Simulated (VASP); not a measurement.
# TiRe (P4/mmm) in VASP: single point with PBEsol

Aim: the single point of TiRe with PBEsol.

All numbers are computed with VASP 6.6.1; they aren't measurements. Logs are shortened: lines on timing, memory, paths and dates and some standing lists are left out, and cuts for length are marked.

### 1 The cell of the first run

The structure is tetragonal, space group P4/mmm (No. 123). Conventional cell: a = 3.243 Å, b = 3.243 Å, c = 2.993 Å, α = 90.00°, β = 90.00°, γ = 90.00°. Ti (site symmetry 4/mmm) has 8 Re at 2.74 Å and 6 Ti at 2.99 to 3.24 Å within 3.6 Å. Within 3.6 Å of Re (site symmetry 4/mmm) lie 8 Ti at 2.74 Å and 6 Re at 2.99 to 3.24 Å.

### 2 Single point, PBEsol (strain +0.040 along x and y, -0.040 along z)

Contents of INCAR:

```
PREC     = Accurate       # precision mode
ENCUT    = 520            # plane-wave cutoff, eV
EDIFF    = 1E-6           # SCF threshold, eV
ISMEAR   = 0              # smearing method
SIGMA    = 0.15           # smearing width, eV
LREAL    = F              # projectors in reciprocal space
LASPH    = T              # aspherical terms in the spheres
NELM     = 80             # most SCF steps
ALGO     = Fast           # electronic algorithm
ISIF     = 2              # what is computed and relaxed
LWAVE    = F              # write WAVECAR
LCHARG   = F              # write CHGCAR
GGA      = PS             # functional
NBANDS   = 16             # bands
```

Contents of KPOINTS:

```
Automatic mesh
0
Gamma
  16 16 16
```

Contents of POSCAR:

```
TiRe
1.0
    3.2427200000      0.0000000000      0.0000000000
    0.0000000000      3.2427200000      0.0000000000
    0.0000000000      0.0000000000      2.9932800000
Ti Re
1 1
Direct
    0.5000000000      0.5000000000      0.5000000000
    0.0000000000      0.0000000000      0.0000000000
```

Potentials or basis: VASP PAW PBE potentials, release 64 (Ti_sv, Re).

The run is started by

```
cat potpaw_PBE.64/Ti_sv/POTCAR potpaw_PBE.64/Re/POTCAR > POTCAR
mpirun -np 1 vasp_std > vasp.out
```

OUTCAR:

```text
PREC = Accurate
   ENCUT = 520
   EDIFF = 1E-6
   ISMEAR = 0
   LREAL = F
   LASPH = T
   NELM = 80
   ISIF = 2
   GGA = PS

 ion  position               nearest neighbor table
   1  0.500  0.500  0.500-   2 2.74   2 2.74   2 2.74   2 2.74   2 2.74   2 2.74   2 2.74   2 2.74

   2  0.000  0.000  0.000-   1 2.74   1 2.74   1 2.74   1 2.74   1 2.74   1 2.74   1 2.74   1 2.74

  LATTYP: Found a simple tetragonal cell.
 ALAT       =     3.2427200000
 C/A-ratio  =     0.9230769231

  Lattice vectors:

 A1 = (   3.2427200000,   0.0000000000,   0.0000000000)
 A2 = (   0.0000000000,   3.2427200000,   0.0000000000)
 A3 = (   0.0000000000,   0.0000000000,   2.9932800000)

Analysis of symmetry for initial positions (statically):
=====================================================================
 Subroutine PRICEL returns:
 Original cell was already a primitive cell.

 Routine SETGRP: Setting up the symmetry group for a
 simple tetragonal supercell.

 Subroutine GETGRP returns: Found 16 space group operations
 (whereof 16 operations were pure point group operations)
 out of a pool of 16 trial point group operations.

The static configuration has the point symmetry D_4h.

Analysis of symmetry for dynamics (positions and initial velocities):
=====================================================================
 Subroutine PRICEL returns:
 Original cell was already a primitive cell.

 Routine SETGRP: Setting up the symmetry group for a
 simple tetragonal supercell.

 Subroutine GETGRP returns: Found 16 space group operations
 (whereof 16 operations were pure point group operations)
 out of a pool of 16 trial point group operations.

The dynamic configuration has the point symmetry D_4h.

 Subroutine INISYM returns: Found 16 space group operations
 (whereof 16 operations are pure point group operations),
 and found     1 'primitive' translations

----------------------------------------------------------------------------------------

                                     Primitive cell

  volume of cell :      31.4750

  direct lattice vectors                    reciprocal lattice vectors
     3.242720000  0.000000000  0.000000000     0.308383086  0.000000000  0.000000000
     0.000000000  3.242720000  0.000000000     0.000000000  0.308383086  0.000000000
     0.000000000  0.000000000  2.993280000     0.000000000  0.000000000  0.334081676

  length of vectors
     3.242720000  3.242720000  2.993280000     0.308383086  0.308383086  0.334081676

  position of ions in fractional coordinates (direct lattice)
     0.500000000  0.500000000  0.500000000
     0.000000000  0.000000000  0.000000000

  ion indices of the primitive-cell ions
   primitive index   ion index
                 1           1
                 2           2

----------------------------------------------------------------------------------------

 KPOINTS: Automatic mesh

Automatic generation of k-mesh.
 Grid dimensions read from file:
 generate k-points for:   16   16   16

 Generating k-lattice:

  Cartesian coordinates                     Fractional coordinates (reciprocal lattice)
     0.019273943  0.000000000  0.000000000     0.062500000  0.000000000  0.000000000
     0.000000000  0.019273943  0.000000000     0.000000000  0.062500000  0.000000000
     0.000000000  0.000000000  0.020880105     0.000000000  0.000000000  0.062500000

  Length of vectors
     0.019273943  0.019273943  0.020880105

  Shift w.r.t. Gamma in fractional coordinates (k-lattice)
     0.000000000  0.000000000  0.000000000

 Subroutine IBZKPT returns following result:
 ===========================================

 Found    405 irreducible k-points:

 Following reciprocal coordinates:
            Coordinates               Weight
  0.000000  0.000000  0.000000      1.000000
  0.062500  0.000000  0.000000      4.000000
  0.125000  0.000000  0.000000      4.000000
  0.187500  0.000000  0.000000      4.000000
  0.250000  0.000000  0.000000      4.000000
  0.312500  0.000000  0.000000      4.000000
[... 16 lines left out ...]
  0.437500  0.125000  0.000000      8.000000
  0.500000  0.125000  0.000000      4.000000
 [... further k-points ...]
   k-points           NKPTS =    405   k-points in BZ     NKDIM =    405   number of bands    NBANDS=     16
   number of dos      NEDOS =    301   number of ions     NIONS =      2
   total plane-waves  NPLWV =  13824
   dimension x,y,z NGX =    24 NGY =   24 NGZ =   24
   dimension x,y,z NGXF=    48 NGYF=   48 NGZF=   48
   ions per type =               1   1
   NGX,Y,Z   is equivalent  to a cutoff of  12.30, 12.30, 13.33 a.u.
   NGXF,Y,Z  is equivalent  to a cutoff of  24.61, 24.61, 26.66 a.u.
 SYSTEM =  unknown system
   PREC   = accura    normal or accurate (medium, high low for compatibility)
   ISTART =      0    job   : 0-new  1-cont  2-samecut
   ICHARG =      2    charge: 1-file 2-atom 10-const
   ISPIN  =      1    spin polarized calculation?
   LNONCOLLINEAR =      F non collinear calculations
   LSORBIT =      F    spin-orbit coupling
   LASPH  =      T    aspherical Exc in radial PAW
   ENCUT  =  520.0 eV  38.22 Ry    6.18 a.u.   6.03  6.03  5.57*2*pi/ulx,y,z
   NELM   =     80;   NELMIN=  2; NELMDL= -5     # of ELM steps
   EDIFF  = 0.1E-05   stopping-criterion for ELM
   LREAL  =      F    real-space projection
   EDIFFG = 0.1E-04   stopping-criterion for IOM
   NSW    =      0    number of steps for IOM
   IBRION =     -1    ionic relax: 0-MD 1-quasi-New 2-CG
   NFREE  =      0    steps in history (QN), initial steepest desc. (CG)
   ISIF   =      2    stress and relaxation
   ISYM   =      2    0-nonsym 1-usesym 2-fastsym
   POTIM  = 0.5000    time-step for ionic-motion
   TEBEG  =    0.0;   TEEND  =   0.0 temperature during run
   PSTRESS=    0.0 pullay stress
   NELECT =      19.0000    total number of electrons
   NUPDOWN=      -1.0000    fix difference up-down
   EMIN   =  10.00;   EMAX   =-10.00  energy-range for DOS
   EFERMI =   0.00;   METHOD = LEGACY
   ISMEAR =     0;   SIGMA  =   0.15  broadening in eV -4-tet -1-fermi 0-gaus
   EFERMI_NEDOS =   21; number of points for ismear=-14 and -15
   IALGO  =     68    algorithm
   IMIX   =      4    mixing-type and parameters
     AMIX     =   0.40;   BMIX     =  1.00
     AMIX_MAG =   1.60;   BMIX_MAG =  1.00
  volume/ion in A,a.u.               =      15.74       106.20
  Fermi-wavevector in a.u.,A,eV,Ry     =   1.383579  2.614585 26.045507  1.914291
  Thomas-Fermi vector in A             =   2.508164
   LORBIT       =      0    0 simple, 1 ext, 2 COOP (PROOUT), +10 PAW based schemes
   GGA     = PS    functional components
   LHFCALC =     F    Hartree Fock is set to
   AEXX    =    0.0000 exact exchange contribution
   IVDW    =     0    specifies the selected vdW correction
   LEPSILON=     F    determine dielectric tensor
   LRPA    =     F    only Hartree local field effects (RPA)
 non-spin polarized calculation
 RMM-DIIS sequential band-by-band and
 Gauss-broadening in eV      SIGMA  =   0.15
  energy-cutoff  :      520.00
  volume of cell :       31.48
 maximum number of plane-waves:       866
   NGX = 13   NGY = 13   NGZ = 11

 number of electron      18.9999999 magnetization

 Free energy of the ion-electron system (eV)
  ---------------------------------------------------
  ext. energy  EPLUGINS =         0.00000000
  ---------------------------------------------------
  free energy    TOTEN  =       -22.34969959 eV

  energy without entropy =      -22.33083417  energy(sigma->0) =      -22.34026688

 E-fermi :   7.6373     XC(G=0): -12.8060

 val. band max:        7.6356802786   @ k =   0.5000   0.1875   0.0000
 cond. band min:       7.6397054293   @ k =   0.1250   0.1250   0.0000
 fundamental gap:      0.0040251507
 Fermi energy:         7.6373033509

 k-point     1 :       0.0000    0.0000    0.0000
  band No.  band energies     occupation
      1     -48.3967      2.00000
      2     -24.6899      2.00000
      3     -24.6899      2.00000
      4     -24.6000      2.00000
      5       0.0729      2.00000
      6       3.5787      2.00000
[... 8 lines left out ...]
     15      12.2598      0.00000
     16      15.9794      0.00000

 k-point     2 :       0.0625    0.0000    0.0000
  band No.  band energies     occupation
      1     -48.3961      2.00000
      2     -24.6959      2.00000
      3     -24.6899      2.00000
      4     -24.6000      2.00000
      5       0.1491      2.00000
      6       3.6311      2.00000
[... 8 lines left out ...]
     15      12.0179      0.00000
     16      15.7060      0.00000

 k-point     3 :       0.1250    0.0000    0.0000
  band No.  band energies     occupation
      1     -48.3945      2.00000
      2     -24.7130      2.00000
      3     -24.6900      2.00000
      4     -24.5997      2.00000
      5       0.3735      2.00000
      6       3.7800      2.00000
[... 8 lines left out ...]
     15      11.8609      0.00000
     16      14.9937      0.00000

 k-point     4 :       0.1875    0.0000    0.0000
  band No.  band energies     occupation
      1     -48.3921      2.00000
      2     -24.7385      2.00000
      3     -24.6902      2.00000
      4     -24.5993      2.00000
      5       0.7323      2.00000
      6       3.9971      2.00000
[... 8 lines left out ...]
     15      11.6462      0.00000
     16      14.0621      0.00000
[... 324 lines left out ...]
 k-point    22 :       0.3750    0.1250    0.0000
  band No.  band energies     occupation
      1     -48.3826      2.00000
      2     -24.8186      2.00000
      3     -24.7086      2.00000
      4     -24.5961      2.00000
      5       2.4536      2.00000
      6       4.6805      2.00000
[... 8 lines left out ...]
     15      11.3593      0.00000
     16      12.0085      0.00000

 k-point    23 :       0.4375    0.1250    0.0000
  band No.  band energies     occupation
      1     -48.3811      2.00000
      2     -24.8346      2.00000
      3     -24.7082      2.00000
      4     -24.5956      2.00000
      5       2.8643      2.00000
      6       4.7119      2.00000
[... 8 lines left out ...]
     15      11.0219      0.00000
     16      11.5334      0.00000

 k-point    24 :       0.5000    0.1250    0.0000
  band No.  band energies     occupation
      1     -48.3805      2.00000
      2     -24.8402      2.00000
      3     -24.7080      2.00000
      4     -24.5954      2.00000
      5       3.0334      2.00000
      6       4.6936      2.00000
[... 8 lines left out ...]
     15      10.7678      0.00000
     16      11.4033      0.00000

 [... further k-points ...]
[... 5 lines left out ...]
  --------------------------------------------------------------------------------------
  -------------------------------------------------------------------------------------
  Total       -3.7431506     -3.7431506     -1.1332420      0.0000000      0.0000000      0.0000000
  in kB     -190.5380141   -190.5380141    -57.6855446      0.0000000      0.0000000      0.0000000
  external PRESSURE =    -146.2538576 kB  Pullay stress =       0.0000000 kB

 VOLUME and BASIS-vectors are now :
 -----------------------------------------------------------------------------
  energy-cutoff  :      520.00
  volume of cell :       31.48
      direct lattice vectors                 reciprocal lattice vectors
     3.242720000  0.000000000  0.000000000     0.308383086  0.000000000  0.000000000
     0.000000000  3.242720000  0.000000000     0.000000000  0.308383086  0.000000000
     0.000000000  0.000000000  2.993280000     0.000000000  0.000000000  0.334081676

 POSITION                                       TOTAL-FORCE (eV/Angst)
 -----------------------------------------------------------------------------------
      1.62136      1.62136      1.49664         0.000000      0.000000      0.000000
      0.00000      0.00000      0.00000         0.000000      0.000000      0.000000
 -----------------------------------------------------------------------------------
    total drift:                                0.000000     -0.000000     -0.000000

  FREE ENERGIE OF THE ION-ELECTRON SYSTEM (eV)
  ---------------------------------------------------
  free  energy   TOTEN  =       -22.3496995870 eV

  energy  without entropy=      -22.3308341713  energy(sigma->0) =      -22.34026688
```

Wall time 9.2 min (1 thread of Intel Xeon 8259CL, shared host); peak memory 0.33 GiB.

Results:

```
Free energy            : -22.3497 eV
Pressure               : -14.6 GPa
Band gap on the k mesh : zero (an odd number of electrons rules out a gap without spin polarisation)
```

Levels at points of the mesh, in eV from the Fermi level:
| k point | band 6 | band 7 | band 8 | band 9 | band 10 | band 11 | band 12 | band 13 | band 14 | band 15 |
| --- | --- | --- | --- | --- | --- | --- | --- | --- | --- | --- |
| (0.00, 0.00, 0.00) | -4.06 | -3.92 | -0.58 | 0.26 | 0.26 | 2.19 | 3.14 | 4.41 | 4.41 | 4.62 |
| (0.50, 0.00, 0.00) | -2.79 | -2.41 | -0.46 | -0.15 | 0.27 | 1.22 | 1.55 | 1.80 | 2.69 | 2.71 |
| (0.50, 0.50, 0.00) | -4.06 | -1.26 | -1.26 | 1.04 | 1.04 | 1.52 | 2.30 | 2.31 | 3.24 | 4.92 |
| (0.00, 0.00, 0.50) | -2.34 | -2.03 | -0.70 | -0.70 | 0.09 | 1.08 | 1.08 | 1.12 | 2.39 | 4.41 |
| (0.50, 0.00, 0.50) | -4.24 | -2.25 | -2.11 | 1.65 | 1.68 | 2.15 | 2.95 | 3.42 | 3.80 | 4.99 |
| (0.50, 0.50, 0.50) | -2.66 | -2.19 | -0.81 | -0.81 | -0.45 | 2.52 | 3.05 | 3.37 | 3.68 | 7.55 |

Caveat: the cell differs from its parent crystal (strain +0.040 along x and y, -0.040 along z); the stress differs along the axes, from -19 to -6 GPa; the PAW data sets were made with another functional, which shifts forces and pressure a little; spin-orbit coupling is left out, which moves the levels of the heavy elements.
